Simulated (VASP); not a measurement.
# ScCuO2 (P6_3/mmc) in VASP: single point with r2SCAN

Aim: the single point of ScCuO2 with r2SCAN.

Everything below comes from runs of VASP 6.6.1. Logs are shortened: lines on timing, memory, paths and dates and some standing lists are left out, and cuts for length are marked.

**1. Starting point**

The structure is hexagonal, space group P6_3/mmc (No. 194). Conventional cell: a = 3.216 Å, b = 3.216 Å, c = 11.351 Å, α = 90.00°, β = 90.00°, γ = 120.00°. Cu (site symmetry -6m2) has 2 O at 1.82 Å as nearest neighbours. Sc (site symmetry -3m) has 6 O at 2.12 Å as nearest neighbours. Around O (site symmetry 3m) lie 1 Cu at 1.82 Å.

**2. Single point, r2SCAN**

POSCAR reads:

```
ScCuO2
1.0
    3.2162142622      0.0000000000      0.0000000000
   -1.6081071311      2.7853232551      0.0000000000
    0.0000000000      0.0000000000     11.3514169527
Cu Sc O
2 2 4
Direct
    0.3333333333      0.6666666667      0.2500000000
    0.6666666667      0.3333333333      0.7500000000
    0.0000000000      0.0000000000      0.0000000000
    0.0000000000      0.0000000000      0.5000000000
    0.3333333333      0.6666666667      0.0895482122
    0.6666666667      0.3333333333      0.5895482122
    0.3333333333      0.6666666667      0.4104517878
    0.6666666667      0.3333333333      0.9104517878
```

INCAR.step1 reads:

```
SYSTEM = ScCuO2
  ALGO = Normal
  EDIFF = 1E-4
  ENCUT = 520
  GGA = PE
  ISMEAR = -1
  LASPH = .TRUE.
  LCHARG = .FALSE.
  LREAL = .FALSE.
  LWAVE = .TRUE.
  NBANDS = 44
  NELM = 100
  PREC = Accurate
  SIGMA = 0.0153
```

INCAR.step2 reads:

```
SYSTEM = ScCuO2
  ALGO = Normal
  EDIFF = 1E-6
  ENCUT = 520
  ISIF = 2
  ISMEAR = -1
  ISTART = 1
  LASPH = .TRUE.
  LCHARG = .FALSE.
  LMIXTAU = .TRUE.
  LREAL = .FALSE.
  LWAVE = .FALSE.
  METAGGA = R2SCAN
  NBANDS = 44
  NELM = 100
  PREC = Accurate
  SIGMA = 0.0153
```

KPOINTS reads:

```
k-points
0
G
  9 9 3
  0 0 0
```

Potentials or basis: VASP PAW PBE potentials, release 64 (Cu, Sc_sv, O).

Command:

```
cat potpaw_PBE.64/Cu/POTCAR potpaw_PBE.64/Sc_sv/POTCAR potpaw_PBE.64/O/POTCAR > POTCAR
cp INCAR.step1 INCAR
mpirun -np 1 vasp_std > vasp.out
cp INCAR.step2 INCAR
mpirun -np 1 vasp_std > vasp.out
```

OUTCAR:

```text
SYSTEM = ScCuO2
   EDIFF = 1E-6
   ENCUT = 520
   ISIF = 2
   ISMEAR = -1
   ISTART = 1
   LASPH = .TRUE.
   LREAL = .FALSE.
   METAGGA = R2SCAN
   NELM = 100
   PREC = Accurate

 ion  position               nearest neighbor table
   1  0.333  0.667  0.250-   5 1.82   7 1.82
   2  0.667  0.333  0.750-   6 1.82   8 1.82
   3  0.000  0.000  0.000-   5 2.12   8 2.12   8 2.12   5 2.12   8 2.12   5 2.12
   4  0.000  0.000  0.500-   6 2.12   7 2.12   6 2.12   7 2.12   6 2.12   7 2.12
   5  0.333  0.667  0.090-   1 1.82   3 2.12   3 2.12   3 2.12
   6  0.667  0.333  0.590-   2 1.82   4 2.12   4 2.12   4 2.12
   7  0.333  0.667  0.410-   1 1.82   4 2.12   4 2.12   4 2.12
   8  0.667  0.333  0.910-   2 1.82   3 2.12   3 2.12   3 2.12

  LATTYP: Found a hexagonal cell.
 ALAT       =     3.2162142622
 C/A-ratio  =     3.5294343061

  Lattice vectors:

 A1 = (   3.2162142622,   0.0000000000,   0.0000000000)
 A2 = (  -1.6081071311,   2.7853232551,   0.0000000000)
 A3 = (   0.0000000000,   0.0000000000,  11.3514169527)

Analysis of symmetry for initial positions (statically):
=====================================================================
 Subroutine PRICEL returns:
 Original cell was already a primitive cell.

 Routine SETGRP: Setting up the symmetry group for a
 hexagonal supercell.

 Subroutine GETGRP returns: Found 24 space group operations
 (whereof 12 operations were pure point group operations)
 out of a pool of 24 trial point group operations.

The static configuration has the point symmetry D_3d.
 The point group associated with its full space group is D_6h.

Analysis of symmetry for dynamics (positions and initial velocities):
=====================================================================
 Subroutine PRICEL returns:
 Original cell was already a primitive cell.

 Routine SETGRP: Setting up the symmetry group for a
 hexagonal supercell.

 Subroutine GETGRP returns: Found 24 space group operations
 (whereof 12 operations were pure point group operations)
 out of a pool of 24 trial point group operations.

The dynamic configuration has the point symmetry D_3d.
 The point group associated with its full space group is D_6h.

 Subroutine INISYM returns: Found 24 space group operations
 (whereof 12 operations are pure point group operations),
 and found     1 'primitive' translations

----------------------------------------------------------------------------------------

                                     Primitive cell

  volume of cell :     101.6882

  direct lattice vectors                    reciprocal lattice vectors
     3.216214262  0.000000000  0.000000000     0.310924559  0.179512378  0.000000000
    -1.608107131  2.785323255  0.000000000     0.000000000  0.359024755  0.000000000
     0.000000000  0.000000000 11.351416953     0.000000000  0.000000000  0.088094729

  length of vectors
     3.216214262  3.216214262 11.351416953     0.359024755  0.359024755  0.088094729

  position of ions in fractional coordinates (direct lattice)
     0.333333333  0.666666667  0.250000000
     0.666666667  0.333333333  0.750000000
     0.000000000  0.000000000  0.000000000
     0.000000000  0.000000000  0.500000000
     0.333333333  0.666666667  0.089548212
     0.666666667  0.333333333  0.589548212
     0.333333333  0.666666667  0.410451788
     0.666666667  0.333333333  0.910451788

  ion indices of the primitive-cell ions
   primitive index   ion index
                 1           1
                 2           2
                 3           3
                 4           4
                 5           5
                 6           6
                 7           7
                 8           8

----------------------------------------------------------------------------------------

 KPOINTS: k-points

Automatic generation of k-mesh.
 Grid dimensions read from file:
 generate k-points for:    9    9    3

 Generating k-lattice:

  Cartesian coordinates                     Fractional coordinates (reciprocal lattice)
     0.034547173  0.019945820  0.000000000     0.111111111  0.000000000  0.000000000
     0.000000000  0.039891639  0.000000000     0.000000000  0.111111111  0.000000000
     0.000000000  0.000000000  0.029364910     0.000000000  0.000000000  0.333333333

  Length of vectors
     0.039891639  0.039891639  0.029364910

  Shift w.r.t. Gamma in fractional coordinates (k-lattice)
     0.000000000  0.000000000  0.000000000

 Subroutine IBZKPT returns following result:
 ===========================================

 Found     24 irreducible k-points:

 Following reciprocal coordinates:
            Coordinates               Weight
  0.000000  0.000000  0.000000      1.000000
  0.111111 -0.000000  0.000000      6.000000
  0.222222 -0.000000  0.000000      6.000000
  0.333333  0.000000  0.000000      6.000000
  0.444444 -0.000000  0.000000      6.000000
  0.111111  0.111111  0.000000      6.000000
[... 16 lines left out ...]
  0.333333  0.222222  0.333333     24.000000
  0.333333  0.333333  0.333333      4.000000
   k-points           NKPTS =     24   k-points in BZ     NKDIM =     24   number of bands    NBANDS=     44
   number of dos      NEDOS =    301   number of ions     NIONS =      8
   total plane-waves  NPLWV =  48384
   dimension x,y,z NGX =    24 NGY =   24 NGZ =   84
   dimension x,y,z NGXF=    48 NGYF=   48 NGZF=  168
   ions per type =               2   2   4
   NGX,Y,Z   is equivalent  to a cutoff of  12.41, 12.41, 12.30 a.u.
   NGXF,Y,Z  is equivalent  to a cutoff of  24.81, 24.81, 24.60 a.u.
 SYSTEM =  ScCuO2
   PREC   = accura    normal or accurate (medium, high low for compatibility)
   ISTART =      1    job   : 0-new  1-cont  2-samecut
   ICHARG =      0    charge: 1-file 2-atom 10-const
   ISPIN  =      1    spin polarized calculation?
   LNONCOLLINEAR =      F non collinear calculations
   LSORBIT =      F    spin-orbit coupling
   LASPH  =      T    aspherical Exc in radial PAW
   ENCUT  =  520.0 eV  38.22 Ry    6.18 a.u.   5.98  5.98 21.11*2*pi/ulx,y,z
   NELM   =    100;   NELMIN=  2; NELMDL=  0     # of ELM steps
   EDIFF  = 0.1E-05   stopping-criterion for ELM
   LREAL  =      F    real-space projection
   EDIFFG = 0.1E-04   stopping-criterion for IOM
   NSW    =      0    number of steps for IOM
   IBRION =     -1    ionic relax: 0-MD 1-quasi-New 2-CG
   NFREE  =      0    steps in history (QN), initial steepest desc. (CG)
   ISIF   =      2    stress and relaxation
   ISYM   =      2    0-nonsym 1-usesym 2-fastsym
   POTIM  = 0.5000    time-step for ionic-motion
   TEBEG  =    0.0;   TEEND  =   0.0 temperature during run
   PSTRESS=    0.0 pullay stress
   NELECT =      68.0000    total number of electrons
   NUPDOWN=      -1.0000    fix difference up-down
   EMIN   =  10.00;   EMAX   =-10.00  energy-range for DOS
   EFERMI =   0.00;   METHOD = LEGACY
   ISMEAR =    -1;   SIGMA  =   0.02  broadening in eV -4-tet -1-fermi 0-gaus
   EFERMI_NEDOS =   21; number of points for ismear=-14 and -15
   IALGO  =     38    algorithm
   IMIX   =      4    mixing-type and parameters
     AMIX     =   0.40;   BMIX     =  1.00
     AMIX_MAG =   1.60;   BMIX_MAG =  1.00
  volume/ion in A,a.u.               =      12.71        85.78
  Fermi-wavevector in a.u.,A,eV,Ry     =   1.431597  2.705327 27.884749  2.049471
  Thomas-Fermi vector in A             =   2.551317
   LORBIT       =      0    0 simple, 1 ext, 2 COOP (PROOUT), +10 PAW based schemes
   METAGGA = R2SCAN    functional components
   LHFCALC =     F    Hartree Fock is set to
   AEXX    =    0.0000 exact exchange contribution
   IVDW    =     0    specifies the selected vdW correction
   LEPSILON=     F    determine dielectric tensor
   LRPA    =     F    only Hartree local field effects (RPA)
 non-spin polarized calculation
  energy-cutoff  :      520.00
  volume of cell :      101.69
 maximum number of plane-waves:      2772
 NGX is ok and might be reduce to    24
   NGX = 11   NGY = 11   NGZ = 43

 number of electron      68.0000035 magnetization

 Free energy of the ion-electron system (eV)
  ---------------------------------------------------
  ext. energy  EPLUGINS =         0.00000000
  ---------------------------------------------------
  free energy    TOTEN  =       -89.05432709 eV

  energy without entropy =      -89.05432709  energy(sigma->0) =      -89.05432709

 E-fermi :   4.1099     XC(G=0): -11.3802

 val. band max:        3.6310313066   @ k =   0.3333   0.3333   0.3333
 cond. band min:       6.3083177916   @ k =   0.4444  -0.0000   0.0000
 fundamental gap:      2.6772864850
 Fermi energy:         4.1098855910

 k-point     1 :       0.0000    0.0000    0.0000
  band No.  band energies     occupation
      1     -47.1025      2.00000
      2     -47.1025      2.00000
      3     -24.9545      2.00000
      4     -24.9518      2.00000
      5     -24.5683      2.00000
      6     -24.5683      2.00000
[... 36 lines left out ...]
     43      10.1291      0.00000
     44      10.3532      0.00000

 k-point     2 :       0.1111   -0.0000    0.0000
  band No.  band energies     occupation
      1     -47.0952      2.00000
      2     -47.0952      2.00000
      3     -24.9330      2.00000
      4     -24.9306      2.00000
      5     -24.6506      2.00000
      6     -24.6503      2.00000
[... 36 lines left out ...]
     43      10.0180      0.00000
     44      10.3305      0.00000

 k-point     3 :       0.2222   -0.0000    0.0000
  band No.  band energies     occupation
      1     -47.0767      2.00000
      2     -47.0766      2.00000
      3     -24.8923      2.00000
      4     -24.8906      2.00000
      5     -24.8359      2.00000
      6     -24.8351      2.00000
[... 976 lines left out ...]
     43       9.7615      0.00000
     44       9.9729      0.00000

 k-point    24 :       0.3333    0.3333    0.3333
  band No.  band energies     occupation
      1     -47.0319      2.00000
      2     -47.0318      2.00000
      3     -25.0013      2.00000
      4     -25.0013      2.00000
      5     -25.0004      2.00000
      6     -25.0004      2.00000
[... 36 lines left out ...]
     43       9.4022      0.00000
     44       9.9795      0.00000

------------------------ aborting loop because EDIFF is reached ----------------------------------------

  FORCE on cell =-STRESS in cart. coord.  units (eV):
  Direction    XX          YY          ZZ          XY          YZ          ZX
  --------------------------------------------------------------------------------------
  -------------------------------------------------------------------------------------
  Total        0.7433036      0.7433036      1.3451417      0.0000000      0.0000000     -0.0000000
  in kB       11.7113292     11.7113292     21.1937573      0.0000000      0.0000000     -0.0000000
  external PRESSURE =      14.8721386 kB  Pullay stress =       0.0000000 kB

 VOLUME and BASIS-vectors are now :
 -----------------------------------------------------------------------------
  energy-cutoff  :      520.00
  volume of cell :      101.69
      direct lattice vectors                 reciprocal lattice vectors
     3.216214262  0.000000000  0.000000000     0.310924559  0.179512378  0.000000000
    -1.608107131  2.785323255  0.000000000     0.000000000  0.359024755  0.000000000
     0.000000000  0.000000000 11.351416953     0.000000000  0.000000000  0.088094729

 POSITION                                       TOTAL-FORCE (eV/Angst)
 -----------------------------------------------------------------------------------
     -0.00000      1.85688      2.83785        -0.000000      0.000000      0.000000
      1.60811      0.92844      8.51356         0.000000     -0.000000      0.000000
      0.00000      0.00000      0.00000        -0.000000     -0.000000      0.000000
      0.00000      0.00000      5.67571        -0.000000     -0.000000      0.000000
     -0.00000      1.85688      1.01650        -0.000000     -0.000000     -0.009765
      1.60811      0.92844      6.69221         0.000000     -0.000000     -0.009765
     -0.00000      1.85688      4.65921        -0.000000     -0.000000      0.009765
      1.60811      0.92844     10.33492         0.000000      0.000000      0.009765
 -----------------------------------------------------------------------------------
    total drift:                               -0.000000      0.000000     -0.000000

  FREE ENERGIE OF THE ION-ELECTRON SYSTEM (eV)
  ---------------------------------------------------
  free  energy   TOTEN  =       -89.0543270863 eV

  energy  without entropy=      -89.0543270863  energy(sigma->0) =      -89.05432709
```

It took 5.7 min on 1 thread of Intel Xeon Platinum 8259CL at 2.50GHz (Skylake/Cascade Lake), shared host; peak memory 0.28 GiB.

Results:

```
Free energy            : -89.0543 eV
Pressure               : 1.5 GPa
Largest force          : 0.010 eV/Å
Band gap on the k mesh : 2.68 eV, indirect (least direct gap 2.76 eV)
```

Forces on the atoms (eV/Å):
```
Cu   0.000  0.000  0.000
Cu   0.000  0.000  0.000
Sc   0.000  0.000  0.000
Sc   0.000  0.000  0.000
O    0.000  0.000 -0.010
O    0.000  0.000 -0.010
O    0.000  0.000  0.010
O    0.000  0.000  0.010
```

Stress tensor (GPa, compression positive):
```
1.17 0.00 0.00
0.00 1.17 0.00
0.00 0.00 2.12
```

Caveat: the PAW data sets were made with another functional, which shifts forces and pressure a little; an odd mesh through Γ misses points on the zone boundary, where band edges often lie.
